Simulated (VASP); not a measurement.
# CeIn3 (P4/mmm) in VASP: single point with PBEsol

Aim: the single point of CeIn3 with PBEsol.

Program: VASP 6.6.1. These are calculated values, not measurements. Logs are shortened: lines on timing, memory, paths and dates and some standing lists are left out, and cuts for length are marked.

## Step 1: The cell of the first run

It takes space group P4/mmm (No. 123, tetragonal). The conventional cell has a = 4.616 Å, b = 4.616 Å, c = 4.635 Å, α = 90.00°, β = 90.00°, γ = 90.00°. Within 4.3 Å of Ce (site symmetry 4/mmm) lie 12 In at 3.26 to 3.27 Å. In (site symmetry 4/mmm) has 4 Ce at 3.26 Å and 8 In at 3.27 Å within 4.3 Å. Within 4.3 Å of In (site symmetry mmm) lie 8 In at 3.26 to 3.27 Å and 4 Ce at 3.27 Å.

## Step 2: Single point, PBEsol, collinear spin, antiferromagnetic start

File INCAR:

```
SYSTEM = CeIn3
ALGO = Normal
EDIFF = 1E-6
ENCUT = 520
GGA = PS
ISIF = 2
ISMEAR = 1
ISPIN = 2
KPAR = 4
LASPH = .TRUE.
LCHARG = .FALSE.
LMAXMIX = 6
LORBIT = 11
LREAL = .FALSE.
LWAVE = .FALSE.
MAGMOM = 1 -1 0 0 0 0 0 0
NBANDS = 65
NELM = 150
PREC = Accurate
SIGMA = 0.25
```

File KPOINTS:

```
k-points
0
G
  4 6 6
  0 0 0
```

File POSCAR:

```
CeIn3
1.0
    9.2706459738      0.0000000000      0.0000000000
    0.0000000000      4.6159273458      0.0000000000
    0.0000000000      0.0000000000      4.6159273458
Ce In
2 6
Direct
    0.0000000000      0.0000000000      0.0000000000
    0.5000000000      0.0000000000      0.0000000000
    0.0000000000      0.5000000000      0.5000000000
    0.2500000000      0.0000000000      0.5000000000
    0.2500000000      0.5000000000      0.0000000000
    0.5000000000      0.5000000000      0.5000000000
    0.7500000000      0.0000000000      0.5000000000
    0.7500000000      0.5000000000      0.0000000000
```

Potentials or basis: VASP PAW PBE potentials, release 64 (Ce, In_d).

Launch:

```
$ cat potpaw_PBE.64/Ce/POTCAR potpaw_PBE.64/In_d/POTCAR > POTCAR
$ mpirun -np 4 vasp_std > vasp.out
```

OUTCAR:

```text
SYSTEM = CeIn3
   EDIFF = 1E-6
   ENCUT = 520
   GGA = PS
   ISIF = 2
   ISMEAR = 1
   ISPIN = 2
   LASPH = .TRUE.
   LORBIT = 11
   LREAL = .FALSE.
   NELM = 150
   PREC = Accurate

 ion  position               nearest neighbor table
   1  0.000  0.000  0.000-   3 3.26   3 3.26   3 3.26   3 3.26   8 3.27   4 3.27   4 3.27   7 3.27
                             5 3.27   5 3.27   8 3.27   7 3.27
   2  0.500  0.000  0.000-   6 3.26   6 3.26   6 3.26   6 3.26   8 3.27   4 3.27   5 3.27   7 3.27
                             5 3.27   4 3.27   8 3.27   7 3.27
   3  0.000  0.500  0.500-   1 3.26   1 3.26   1 3.26   1 3.26   8 3.27   4 3.27   5 3.27   8 3.27
                             5 3.27   4 3.27   7 3.27   7 3.27
   4  0.250  0.000  0.500-   5 3.26   5 3.26   5 3.26   5 3.26   6 3.27   1 3.27   2 3.27   2 3.27
                             3 3.27   3 3.27   6 3.27   1 3.27
   5  0.250  0.500  0.000-   4 3.26   4 3.26   4 3.26   4 3.26   6 3.27   3 3.27   2 3.27   6 3.27
                             1 3.27   2 3.27   3 3.27   1 3.27
   6  0.500  0.500  0.500-   2 3.26   2 3.26   2 3.26   2 3.26   8 3.27   4 3.27   5 3.27   8 3.27
                             5 3.27   4 3.27   7 3.27   7 3.27
   7  0.750  0.000  0.500-   8 3.26   8 3.26   8 3.26   8 3.26   1 3.27   1 3.27   2 3.27   2 3.27
                             3 3.27   6 3.27   3 3.27   6 3.27
   8  0.750  0.500  0.000-   7 3.26   7 3.26   7 3.26   7 3.26   1 3.27   3 3.27   6 3.27   2 3.27
                             1 3.27   2 3.27   3 3.27   6 3.27
[... 7 lines left out ...]
 A1 = (   0.0000000000,   4.6159273458,   0.0000000000)
 A2 = (   0.0000000000,   0.0000000000,   4.6159273458)
 A3 = (   9.2706459738,   0.0000000000,   0.0000000000)

Analysis of symmetry for initial positions (statically):
=====================================================================
 Subroutine PRICEL returns following result:

  LATTYP: Found a simple tetragonal cell.
 ALAT       =     4.6159273458
 C/A-ratio  =     1.0042018948
[... 12 lines left out ...]
 Subroutine GETGRP returns: Found 16 space group operations
 (whereof 16 operations were pure point group operations)
 out of a pool of 16 trial point group operations.

The static configuration has the point symmetry D_4h.

Analysis of symmetry for dynamics (positions and initial velocities):
=====================================================================
 Subroutine PRICEL returns following result:

  LATTYP: Found a simple tetragonal cell.
 ALAT       =     4.6159273458
 C/A-ratio  =     1.0042018948
[... 12 lines left out ...]
 Subroutine GETGRP returns: Found 16 space group operations
 (whereof 16 operations were pure point group operations)
 out of a pool of 16 trial point group operations.

The dynamic configuration has the point symmetry D_4h.

Analysis of structural, dynamic, and magnetic symmetry:
=====================================================================
 Subroutine PRICEL returns following result:

  LATTYP: Found a simple tetragonal cell.
 ALAT       =     4.6159273458
 C/A-ratio  =     1.0042018948
[... 12 lines left out ...]
 Subroutine GETGRP returns: Found 16 space group operations
 (whereof 16 operations were pure point group operations)
 out of a pool of 16 trial point group operations.

The overall configuration has the point symmetry D_4h.

 Subroutine INISYM returns: Found 16 space group operations
 (whereof 16 operations are pure point group operations),
 and found     2 'primitive' translations

----------------------------------------------------------------------------------------

                                     Primitive cell

  volume of cell :      98.7638

  direct lattice vectors                    reciprocal lattice vectors
     0.000000000  4.615927346  0.000000000     0.000000000  0.216641191  0.000000000
     0.000000000  0.000000000  4.615927346     0.000000000  0.000000000  0.216641191
     4.635322987  0.000000000  0.000000000     0.215734697  0.000000000  0.000000000

  length of vectors
     4.615927346  4.615927346  4.635322987     0.216641191  0.216641191  0.215734697

  position of ions in fractional coordinates (direct lattice)
     0.000000000  0.000000000  0.000000000
     0.500000000  0.500000000  0.000000000
     0.000000000  0.500000000  0.500000000
     0.500000000  0.000000000  0.500000000
[... 69 lines left out ...]
 SYSTEM =  CeIn3
   PREC   = accura    normal or accurate (medium, high low for compatibility)
   ISTART =      0    job   : 0-new  1-cont  2-samecut
   ICHARG =      2    charge: 1-file 2-atom 10-const
   ISPIN  =      2    spin polarized calculation?
   LNONCOLLINEAR =      F non collinear calculations
   LSORBIT =      F    spin-orbit coupling
   LASPH  =      T    aspherical Exc in radial PAW
   ENCUT  =  520.0 eV  38.22 Ry    6.18 a.u.  17.24  8.58  8.58*2*pi/ulx,y,z
   NELM   =    150;   NELMIN=  2; NELMDL= -5     # of ELM steps
   EDIFF  = 0.1E-05   stopping-criterion for ELM
   LREAL  =      F    real-space projection
   EDIFFG = 0.1E-04   stopping-criterion for IOM
   NSW    =      0    number of steps for IOM
   IBRION =     -1    ionic relax: 0-MD 1-quasi-New 2-CG
   NFREE  =      0    steps in history (QN), initial steepest desc. (CG)
   ISIF   =      2    stress and relaxation
   ISYM   =      2    0-nonsym 1-usesym 2-fastsym
   POTIM  = 0.5000    time-step for ionic-motion
   TEBEG  =    0.0;   TEEND  =   0.0 temperature during run
   PSTRESS=    0.0 pullay stress
   NELECT =     102.0000    total number of electrons
   NUPDOWN=      -1.0000    fix difference up-down
   EMIN   =  10.00;   EMAX   =-10.00  energy-range for DOS
   EFERMI =   0.00;   METHOD = LEGACY
   ISMEAR =     1;   SIGMA  =   0.25  broadening in eV -4-tet -1-fermi 0-gaus
   EFERMI_NEDOS =   21; number of points for ismear=-14 and -15
   IALGO  =     38    algorithm
   IMIX   =      4    mixing-type and parameters
     AMIX     =   0.40;   BMIX     =  1.00
     AMIX_MAG =   1.60;   BMIX_MAG =  1.00
  volume/ion in A,a.u.               =      24.69       166.62
  Fermi-wavevector in a.u.,A,eV,Ry     =   1.313406  2.481977 23.470521  1.725035
  Thomas-Fermi vector in A             =   2.443731
   LORBIT       =     11    0 simple, 1 ext, 2 COOP (PROOUT), +10 PAW based schemes
   GGA     = PS    functional components
   LHFCALC =     F    Hartree Fock is set to
   AEXX    =    0.0000 exact exchange contribution
   IVDW    =     0    specifies the selected vdW correction
   LEPSILON=     F    determine dielectric tensor
   LRPA    =     F    only Hartree local field effects (RPA)
 spin polarized calculation
 Methfessel and Paxton  Order N= 1 SIGMA  =   0.25
  energy-cutoff  :      520.00
  volume of cell :      197.53
 maximum number of plane-waves:      5346
 NGX is ok and might be reduce to    70
   NGX = 35   NGY = 17   NGZ = 17

 number of electron     101.9999979 magnetization       0.0000000

 Free energy of the ion-electron system (eV)
  ---------------------------------------------------
  ext. energy  EPLUGINS =         0.00000000
  ---------------------------------------------------
  free energy    TOTEN  =       -34.53320097 eV

  energy without entropy =      -34.57744071  energy(sigma->0) =      -34.54794755

 E-fermi :   8.3703     XC(G=0): -10.9809

 val. band max:        8.3649160272   @ k =   0.2500   0.0000   0.0000
 cond. band min:       8.3760786697   @ k =   0.0000   0.0000   0.0000
 fundamental gap:      0.0111626425
 Fermi energy:         8.3703122160

 spin component 1

 k-point     1 :       0.0000    0.0000    0.0000
  band No.  band energies     occupation
      1     -26.2525      1.00000
      2     -25.9231      1.00000
      3      -9.1716      1.00000
      4      -9.0633      1.00000
      5      -9.0633      1.00000
      6      -8.8535      1.00000
[... 1573 lines left out ...]
     62       9.1382     -0.00006
     63       9.1395     -0.00006

 [... further k-points ...]

 spin component 2

 k-point     1 :       0.0000    0.0000    0.0000
  band No.  band energies     occupation
      1     -26.2525      1.00000
      2     -25.9231      1.00000
      3      -9.1716      1.00000
      4      -9.0633      1.00000
      5      -9.0633      1.00000
      6      -8.8535      1.00000
[... 1573 lines left out ...]
     62       9.1382     -0.00006
     63       9.1395     -0.00006

 [... further k-points ...]

 [bands above 63 left out]

------------------------ aborting loop because EDIFF is reached ----------------------------------------

  FORCE on cell =-STRESS in cart. coord.  units (eV):
  Direction    XX          YY          ZZ          XY          YZ          ZX
  --------------------------------------------------------------------------------------
  -------------------------------------------------------------------------------------
  Total       -0.0865025     -0.0842972     -0.0842972     -0.0000000      0.0000000      0.0000000
  in kB       -0.7016352     -0.6837473     -0.6837473     -0.0000000      0.0000000      0.0000000
  external PRESSURE =      -0.6897100 kB  Pullay stress =       0.0000000 kB

 VOLUME and BASIS-vectors are now :
 -----------------------------------------------------------------------------
  energy-cutoff  :      520.00
  volume of cell :      197.53
      direct lattice vectors                 reciprocal lattice vectors
     9.270645974  0.000000000  0.000000000     0.107867348  0.000000000  0.000000000
     0.000000000  4.615927346  0.000000000     0.000000000  0.216641191  0.000000000
     0.000000000  0.000000000  4.615927346     0.000000000  0.000000000  0.216641191

 POSITION                                       TOTAL-FORCE (eV/Angst)
 -----------------------------------------------------------------------------------
      0.00000      0.00000      0.00000        -0.000000      0.000000      0.000000
      4.63532      0.00000      0.00000        -0.000000      0.000000      0.000000
      0.00000      2.30796      2.30796        -0.000000      0.000000      0.000000
      2.31766      0.00000      2.30796         0.000000      0.000000      0.000000
      2.31766      2.30796      0.00000         0.000000      0.000000      0.000000
      4.63532      2.30796      2.30796        -0.000000     -0.000000      0.000000
      6.95298      0.00000      2.30796         0.000000      0.000000     -0.000000
      6.95298      2.30796      0.00000         0.000000      0.000000      0.000000
 -----------------------------------------------------------------------------------
    total drift:                                0.000000     -0.000000     -0.000000

  FREE ENERGIE OF THE ION-ELECTRON SYSTEM (eV)
  ---------------------------------------------------
  free  energy   TOTEN  =       -34.5332009686 eV

  energy  without entropy=      -34.5774407130  energy(sigma->0) =      -34.54794755

 total charge

# of ion       s       p       d       f       tot
--------------------------------------------------
    1        2.014   5.670   0.989   0.977   9.650
    2        2.014   5.670   0.989   0.977   9.650
    3        0.930   0.677   9.846   0.000  11.452
    4        0.930   0.674   9.846   0.000  11.449
    5        0.930   0.674   9.846   0.000  11.449
    6        0.930   0.677   9.846   0.000  11.452
    7        0.930   0.674   9.846   0.000  11.449
    8        0.930   0.674   9.846   0.000  11.449
--------------------------------------------------
tot          9.607  15.390  61.051   1.955  88.003

 magnetization (x)

# of ion       s       p       d       f       tot
--------------------------------------------------
    1       -0.001  -0.002   0.017   0.673   0.686
    2        0.001   0.002  -0.017  -0.673  -0.686
    3        0.000   0.010   0.000   0.000   0.011
    4        0.000   0.000   0.000   0.000   0.000
    5        0.000   0.000   0.000   0.000   0.000
    6       -0.000  -0.010  -0.000   0.000  -0.011
    7        0.000   0.000   0.000   0.000   0.000
    8        0.000   0.000   0.000   0.000   0.000
--------------------------------------------------
tot          0.000   0.000   0.000   0.000   0.000
```

Wall time 5.2 min (4 MPI ranks of AMD EPYC 7R13 (Zen 3), shared host); peak memory 0.72 GiB.

What came out:

```yaml
Free_energy: -34.5332 eV
Pressure: -0.1 GPa
Band_gap_on_the_k_mesh: zero (filled and empty bands overlap)
Net_moment: 0.00 μB per cell
Site_moments: Ce +0.69, -0.69; In +0.01, +0.00, -0.01 (each value once) μB
Valence_electrons_inside_the_program's_atomic_spheres: Ce 9.65; In 11.45
```

Levels at points of the mesh, in eV from the Fermi level:
Spin up:
| k point | band 48 | band 49 | band 50 | band 51 | band 52 | band 53 | band 54 | band 55 |
| --- | --- | --- | --- | --- | --- | --- | --- | --- |
| (0.00, 0.00, 0.00) | -1.16 | -1.16 | -1.11 | 0.01 | 0.01 | 0.18 | 0.37 | 0.38 |
| (0.50, 0.00, 0.00) | -1.27 | -0.21 | -0.18 | -0.11 | -0.02 | -0.02 | 0.12 | 0.43 |
| (0.00, 0.50, 0.00) | -1.12 | -0.42 | -0.41 | 0.05 | 0.10 | 0.23 | 0.30 | 0.33 |
| (0.50, 0.50, 0.00) | -1.02 | -0.12 | -0.08 | -0.01 | 0.07 | 0.25 | 0.30 | 0.33 |
| (0.00, 0.50, 0.50) | -1.36 | -1.36 | -0.44 | -0.44 | 0.13 | 0.13 | 0.21 | 0.32 |
| (0.50, 0.50, 0.50) | -1.71 | -0.99 | -0.99 | -0.98 | -0.98 | 0.16 | 0.16 | 0.21 |
Spin down:
```tsv
k point	band 48	band 49	band 50	band 51	band 52	band 53	band 54	band 55
(0.00, 0.00, 0.00)	-1.16	-1.16	-1.11	0.01	0.01	0.18	0.37	0.38
(0.50, 0.00, 0.00)	-1.27	-0.21	-0.18	-0.11	-0.02	-0.02	0.12	0.43
(0.00, 0.50, 0.00)	-1.12	-0.42	-0.41	0.05	0.10	0.23	0.30	0.33
(0.50, 0.50, 0.00)	-1.02	-0.12	-0.08	-0.01	0.07	0.25	0.30	0.33
(0.00, 0.50, 0.50)	-1.36	-1.36	-0.44	-0.44	0.13	0.13	0.21	0.32
(0.50, 0.50, 0.50)	-1.71	-0.99	-0.99	-0.98	-0.98	0.16	0.16	0.21
```

Caveat: the magnetic or orbital state may not be the lowest; the antiferromagnetic order is the one typed at the start, and another may lie lower; the PAW data sets were made with another functional, which shifts forces and pressure a little; spin-orbit coupling is left out, which moves the levels of the heavy elements; semilocal functionals describe open f shells poorly, which spoils levels, moments and volumes. The state reached can hang on the start; a lower one may exist.
